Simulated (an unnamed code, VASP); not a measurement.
# SiO2: VASP beside the unnamed code

Wanted: the spread between two codes on one cell, functional and k mesh. The cell is taken from a series of runs on this material, whose earlier steps may have relaxed, scaled, displaced or heated it; both programs get it as it stands.

Method: plane waves, with VASP 6.6.1 beside it; PBEsol, in the unnamed code.

## (1) The structure

It takes space group I4_122 (No. 98, tetragonal). The conventional cell has a = 5.649 Å, b = 5.649 Å, c = 11.241 Å, α = 90.00°, β = 90.00°, γ = 90.00°. Si has 4 O at 1.62 to 1.63 Å nearest. O has 2 Si at 1.63 Å nearest. Nearest to O lie 2 Si at 1.62 Å. Farther neighbours and most contacts between anions are not listed.

Structure file:

```
Si O
1.0
    -2.82438    2.82438    5.62055
     2.82438   -2.82438    5.62055
     2.82438    2.82438   -5.62055
Si O
4 8
Direct
  0.37500 0.98609 0.11109
  0.73609 0.12500 0.11109
  0.01391 0.62500 0.88891
  0.87500 0.26391 0.88891
  0.71703 0.28297 0.00000
  0.28297 0.71703 0.00000
  0.86581 0.36581 0.50000
  0.88419 0.88419 0.00000
  0.11581 0.11581 0.00000
  0.03297 0.53297 0.06595
  0.46703 0.96703 0.93405
  0.63419 0.13419 0.50000
```

## (2) VASP: relaxation of cell and atoms, PBEsol

The relaxed volume is the usual yardstick between codes: in a stiff, nearly cubic crystal its relative difference is about their pressure difference at one cell divided by the bulk modulus.

Lines of VASP's logs that name or quote its potential files are left out.

INCAR

```
SYSTEM = SiO2
PREC = Accurate
ENCUT = 600
EDIFF = 1E-07
NELM = 120
ISMEAR = 0
SIGMA = 0.01
LREAL = .FALSE.
ALGO = Normal
GGA = PS
NBANDS = 44
LORBIT = 11
LWAVE = .FALSE.
LCHARG = .FALSE.
ISIF = 3
IBRION = 2
NSW = 80
EDIFFG = -0.005
LASPH = .TRUE.
GGA_COMPAT = .FALSE.
NELMIN = 4
EFERMI = MIDGAP
KPAR = 2
```

POSCAR

```
SiO2
1.0
   -2.8243850000      2.8243850000      5.6205520000
    2.8243850000     -2.8243850000      5.6205520000
    2.8243850000      2.8243850000     -5.6205520000
Si O
4 8
Direct
    0.3749999115      0.9860925918      0.1110925033
    0.7360925918      0.1249999115      0.1110925033
    0.0139074082      0.6250000885      0.8889074967
    0.8750000885      0.2639074082      0.8889074967
    0.7170254763      0.2829745237      0.0000000000
    0.2829745237      0.7170254763      0.0000000000
    0.8658107780      0.3658107780      0.5000000000
    0.8841893109      0.8841893109      0.0000000000
    0.1158106891      0.1158106891      0.0000000000
    0.0329745237      0.5329745237      0.0659490473
    0.4670254763      0.9670254763      0.9340509527
    0.6341893109      0.1341893109      0.5000000000
```

KPOINTS

```
Automatic mesh
0
Gamma
6 6 6
0 0 0
```

The projector-augmented-wave data sets are Si and O (PBE family, release 64).

On the command line:

```console
$ mpirun -np 2 vasp_std
```

Numbers of over 12 decimals in the logs are rounded to 6 here.

The program printed:

```text
[banner, memory and clock lines left out]
running    2 mpi-ranks, on    1 nodes
 distrk:  each k-point on    1 cores,    2 groups
 distr:  one band on    1 cores,    1 groups

 POSCAR found type information on POSCAR SiO
 POSCAR found :  2 types and      12 ions
|                                                                             |
|               ----> ADVICE to this user running VASP <----                  |
|                                                                             |
|     You enforced a specific xc type in the INCAR file but a different       |
|     [... a line on the potential file left out ...]
|     I HOPE YOU KNOW WHAT YOU ARE DOING!                                     |
|                                                                             |

 LDA part: xc-table for (Slater+PW92), standard interpolation
 POSCAR, INCAR and KPOINTS ok, starting setup
 FFT: planning ... GRIDC
 FFT: planning ... GRID_SOFT
 FFT: planning ... GRID
 WAVECAR not read
 entering main loop
       N       E                     dE             d eps       ncg     rms          rms(c)
DAV:   1     0.436045782536E+03    0.43605E+03   -0.35024E+04  2640   0.147E+03
DAV:   2    -0.729351512893E+02   -0.50898E+03   -0.48835E+03  3456   0.322E+02
DAV:   3    -0.108830714306E+03   -0.35896E+02   -0.35685E+02  3224   0.899E+01
DAV:   4    -0.109330277262E+03   -0.49956E+00   -0.49848E+00  3248   0.116E+01
DAV:   5    -0.109339472757E+03   -0.91955E-02   -0.91885E-02  3200   0.153E+00    0.283E+01
DAV:   6    -0.972731987853E+02    0.12066E+02   -0.45051E+01  3084   0.307E+01    0.138E+01
DAV:   7    -0.971196384495E+02    0.15356E+00   -0.13563E+00  3128   0.488E+00    0.504E+00
DAV:   8    -0.970538216397E+02    0.65817E-01   -0.81292E-02  3260   0.177E+00    0.182E+00
DAV:   9    -0.970603434627E+02   -0.65218E-02   -0.37487E-02  2880   0.116E+00    0.405E-01
DAV:  10    -0.970653209519E+02   -0.49775E-02   -0.43242E-03  3112   0.300E-01    0.168E-01
DAV:  11    -0.970669345114E+02   -0.16136E-02   -0.14789E-03  2972   0.211E-01    0.401E-02
DAV:  12    -0.970669822688E+02   -0.47757E-04   -0.83797E-05  3272   0.549E-02    0.276E-02
DAV:  13    -0.970670101387E+02   -0.27870E-04   -0.39591E-05  2912   0.367E-02    0.103E-02
DAV:  14    -0.970670111267E+02   -0.98805E-06   -0.89406E-06  3240   0.198E-02    0.695E-03
DAV:  15    -0.970670115180E+02   -0.39130E-06   -0.38863E-06  2908   0.996E-03    0.142E-03
DAV:  16    -0.970670115308E+02   -0.12833E-07   -0.14204E-07  2320   0.212E-03
   1 F= -.97067012E+02 E0= -.97067012E+02  d E =-.970670E+02
[... from here on, the cycles between the ionic steps are left out ...]
   2 F= -.97066645E+02 E0= -.97066645E+02  d E =0.366309E-03
   4 F= -.97067521E+02 E0= -.97067521E+02  d E =-.128819E-03
   5 F= -.97067522E+02 E0= -.97067522E+02  d E =-.129851E-03
   6 F= -.97067609E+02 E0= -.97067609E+02  d E =-.865786E-04
   7 F= -.97067617E+02 E0= -.97067617E+02  d E =-.945841E-04
   8 F= -.97067619E+02 E0= -.97067619E+02  d E =-.971226E-04
   9 F= -.97067666E+02 E0= -.97067666E+02  d E =-.462913E-04
  10 F= -.97067759E+02 E0= -.97067759E+02  d E =-.139720E-03
  11 F= -.97067739E+02 E0= -.97067739E+02  d E =-.119140E-03
  12 F= -.97067785E+02 E0= -.97067785E+02  d E =-.165121E-03
  13 F= -.97067760E+02 E0= -.97067760E+02  d E =0.248645E-04
 trial-energy change:    0.000025  1 .order    0.000023   -0.000035    0.000082
 step:   0.3854(harm=  0.4054)  dis= 0.00017  next Energy=   -97.067790 (dE=-0.502E-05)
 bond charge predicted
       N       E                     dE             d eps       ncg     rms          rms(c)
DAV:   1    -0.970677909340E+02   -0.31191E-04   -0.93524E-03  2640   0.521E-01    0.409E-02
DAV:   2    -0.970677933452E+02   -0.24112E-05   -0.21686E-04  3296   0.766E-02    0.161E-02
DAV:   3    -0.970677898641E+02    0.34811E-05   -0.17541E-05  3164   0.231E-02    0.707E-03
DAV:   4    -0.970677892147E+02    0.64940E-06   -0.26154E-06  3232   0.106E-02    0.384E-03
DAV:   5    -0.970677892116E+02    0.31259E-08   -0.76937E-07  3132   0.512E-03
  14 F= -.97067789E+02 E0= -.97067789E+02  d E =-.461929E-05
 curvature:  -0.33 expect dE=-0.143E-05 dE for cont linesearch -0.795E-07
 trial: gam= 0.04086 g(F)=  0.429E-05 g(S)=  0.275E-07 ort = 0.321E-05 (trialstep = 0.116E+01)
 search vector abs. value=  0.465E-05
 reached required accuracy - stopping structural energy minimisation
```

From OUTCAR (step 2):

```text
ion  position               nearest neighbor table
   1  0.375  0.986  0.111-   9 1.62  12 1.62  11 1.63   6 1.63   3 2.95   2 2.95
   2  0.736  0.125  0.111-   8 1.62   7 1.62  11 1.63   5 1.63   4 2.95   1 2.95
   3  0.014  0.625  0.889-   8 1.62   7 1.62  10 1.63   6 1.63   1 2.95   4 2.95
   4  0.875  0.264  0.889-   9 1.62  12 1.62  10 1.63   5 1.63   2 2.95   3 2.95
   5  0.717  0.283  0.000-   2 1.63   4 1.63
   6  0.283  0.717  0.000-   1 1.63   3 1.63
   7  0.866  0.366  0.500-   2 1.62   3 1.62
   8  0.884  0.884  0.000-   2 1.62   3 1.62
   9  0.116  0.116  0.000-   1 1.62   4 1.62
  10  0.033  0.533  0.066-   3 1.63   4 1.63
  11  0.467  0.967  0.934-   1 1.63   2 1.63
  12  0.634  0.134  0.500-   1 1.62   4 1.62

  LATTYP: Found a body centered tetragonal cell.
 ALAT       =     5.6487700000
 C/A-ratio  =     1.9900091524

 Subroutine GETGRP returns: Found  8 space group operations
 (whereof  4 operations were pure point group operations)

The static configuration has the point symmetry D_2 .
 The point group associated with its full space group is D_4 .

 Found     30 irreducible k-points:

   k-points           NKPTS =     30   k-points in BZ     NKDIM =     30   number of bands    NBANDS=     44

   dimension x,y,z NGX =    56 NGY =   56 NGZ =   56
   dimension x,y,z NGXF=   112 NGYF=  112 NGZF=  112

   ENCUT  =  600.0 eV  44.10 Ry    6.64 a.u.  13.77 13.77 13.77*2*pi/ulx,y,z

   NELECT =      64.0000    total number of electrons

 k-points in reciprocal lattice and weights: Automatic mesh
   0.00000000  0.00000000  0.00000000       0.005
   0.16666667  0.00000000 -0.00000000       0.037
   0.33333333  0.00000000 -0.00000000       0.037
   0.50000000  0.00000000 -0.00000000       0.019
   0.16666667  0.16666667  0.00000000       0.037
   0.33333333  0.16666667 -0.00000000       0.074
   0.50000000  0.16666667  0.00000000       0.074
  -0.33333333  0.16666667  0.00000000       0.074
  -0.16666667  0.16666667  0.00000000       0.019
[...]
-0.33333333 -0.33333333  0.33333333       0.009
   0.50000000  0.50000000  0.50000000       0.005

 average (electrostatic) potential at core
       1 -87.6623       2 -87.6623       3 -87.6623       4 -87.6623       5 -73.5222
       6 -73.5222       7 -73.6025       8 -73.6025       9 -73.6025      10 -73.5222
      11 -73.5222      12 -73.6025

 E-fermi :   2.5890

 k-point     1 :       0.0000    0.0000    0.0000
  band No.  band energies     occupation
    ...
     28      -1.4080      2.00000
     29      -0.5478      2.00000
     30      -0.5478      2.00000
     31      -0.1083      2.00000
     32       0.1510      2.00000
     33       5.0269      0.00000
     34       7.3950      0.00000
     35       7.4148      0.00000
     36       8.9725      0.00000
     37       8.9725      0.00000
    ...

 k-point     2 :       0.1667    0.0000   -0.0000
  band No.  band energies     occupation
    ...
     28      -1.1695      2.00000
     29      -0.6698      2.00000
     30      -0.5665      2.00000
     31      -0.1215      2.00000
     32       0.0819      2.00000
     33       5.3109      0.00000
     34       7.4459      0.00000
     35       7.6655      0.00000
     36       8.8930      0.00000
     37       9.0253      0.00000
    ...

 k-point     3 :       0.3333    0.0000   -0.0000
  band No.  band energies     occupation
    ...
     28      -0.9855      2.00000
     29      -0.7692      2.00000
     30      -0.5178      2.00000
     31      -0.1786      2.00000
     32      -0.0778      2.00000
     33       6.0315      0.00000
     34       7.4933      0.00000
     35       8.2379      0.00000
     36       8.3512      0.00000
     37       8.8756      0.00000
    ...

  Total       -0.0018109     -0.0018109      0.0005362      0.0000000      0.0000000      0.0000000
  in kB       -0.0161945     -0.0161945      0.0047953      0.0000000      0.0000000      0.0000000
  external PRESSURE =      -0.0091979 kB  Pullay stress =       0.0000000 kB

  energy-cutoff  :      600.00
  volume of cell :      179.16
      direct lattice vectors                 reciprocal lattice vectors
    -2.820760353  2.820760353  5.629234503     0.000000000  0.177257171  0.088822024
     2.820760353 -2.820760353  5.629234503     0.177257171  0.000000000  0.088822024
     2.820760353  2.820760353 -5.629234503     0.177257171  0.177257171  0.000000000

 POSITION                                       TOTAL-FORCE (eV/Angst)
 -----------------------------------------------------------------------------------
      2.03318     -1.41038      7.03654        -0.002790      0.000000      0.000000
     -1.41038      2.03318      4.22193        -0.000000     -0.002790      0.000000
      4.23114      0.78758     -1.40731         0.000000      0.002790     -0.000000
      0.78758      4.23114      1.40731         0.002790      0.000000     -0.000000
     -1.22043      1.22043      5.62923         0.000638     -0.000638      0.000000
      1.22043     -1.22043      5.62923        -0.000638      0.000638      0.000000
      0.00000      2.82076      4.11461         0.000000      0.000000      0.003691
      0.00000      0.00000      9.95848        -0.000000      0.000000     -0.003691
      0.00000      0.00000      1.29999        -0.000000      0.000000      0.003691
      1.60033     -1.22043      2.81462         0.000638      0.000638      0.000000
      4.04119      1.22043      2.81462        -0.000638     -0.000638      0.000000
     -0.00000      2.82076      1.51463         0.000000      0.000000     -0.003691
 -----------------------------------------------------------------------------------
    total drift:                               -0.000813      0.003294     -0.001327

  FREE ENERGIE OF THE ION-ELECTRON SYSTEM (eV)
  ---------------------------------------------------
  free  energy   TOTEN  =       -97.0677892116 eV

  energy  without entropy=      -97.0677892116  energy(sigma->0) =      -97.06778921

 reached required accuracy - stopping structural energy minimisation

 total charge
# of ion       s       p       d       tot
------------------------------------------
    1        0.640   0.982   0.000   1.623
    2        0.640   0.982   0.000   1.623
    3        0.640   0.982   0.000   1.623
    4        0.640   0.982   0.000   1.623
    5        1.545   3.652   0.000   5.197
    6        1.545   3.652   0.000   5.197
    7        1.535   3.701   0.000   5.236
    8        1.535   3.701   0.000   5.236
    9        1.535   3.701   0.000   5.236
   10        1.545   3.652   0.000   5.197
   11        1.545   3.652   0.000   5.197
   12        1.535   3.701   0.000   5.236
--------------------------------------------------
tot         14.884  33.341   0.000  48.225

[... 3 further parts left out ...]
```

CONTCAR:

```
SiO2
   1.00000000000000
    -2.8207603533025529    2.8207603533025529    5.6292345034196218
     2.8207603533025529   -2.8207603533025529    5.6292345034196218
     2.8207603533025529    2.8207603533025529   -5.6292345034196218
  Si              O
     4     8
Direct
     0.3749999114999980    0.9853963114393766    0.1103962229393744
     0.7353963114393766    0.1249999114999980    0.1103962229393744
     0.0146036885606236    0.6250000885000020    0.8896037770606254
     0.8750000885000020    0.2646036885606237    0.8896037770606254
     0.7163293939156472    0.2836706060843530    0.0000000000000000
     0.2836706060843530    0.7163293939156472    0.0000000000000000
     0.8654677781393358    0.3654677781393362    0.5000000000000000
     0.8845323107606591    0.8845323107606591    0.0000000000000000
     0.1154676892393412    0.1154676892393412    0.0000000000000000
     0.0336706060843530    0.5336706060843528    0.0673412120687113
     0.4663293939156470    0.9663293939156472    0.9326587879312886
     0.6345323107606591    0.1345323107606589    0.5000000000000000
```

(Part 1 of 2 ends here.)

[Lines on the potential files, build, host, timing and source positions are cut from VASP's logs without a mark.]

[Logs are printed without paths, hosts, clocks, repeated set-up lines and the standing remarks that a program may print on its own settings, such as how far it seeks lower states.]

[Hosts, paths, dates, database ids (printed as entryN), source tags and the programs' standing remarks are cut or masked in the printed files.]

[VASP runs that did not converge can be left out without a line of their own.]
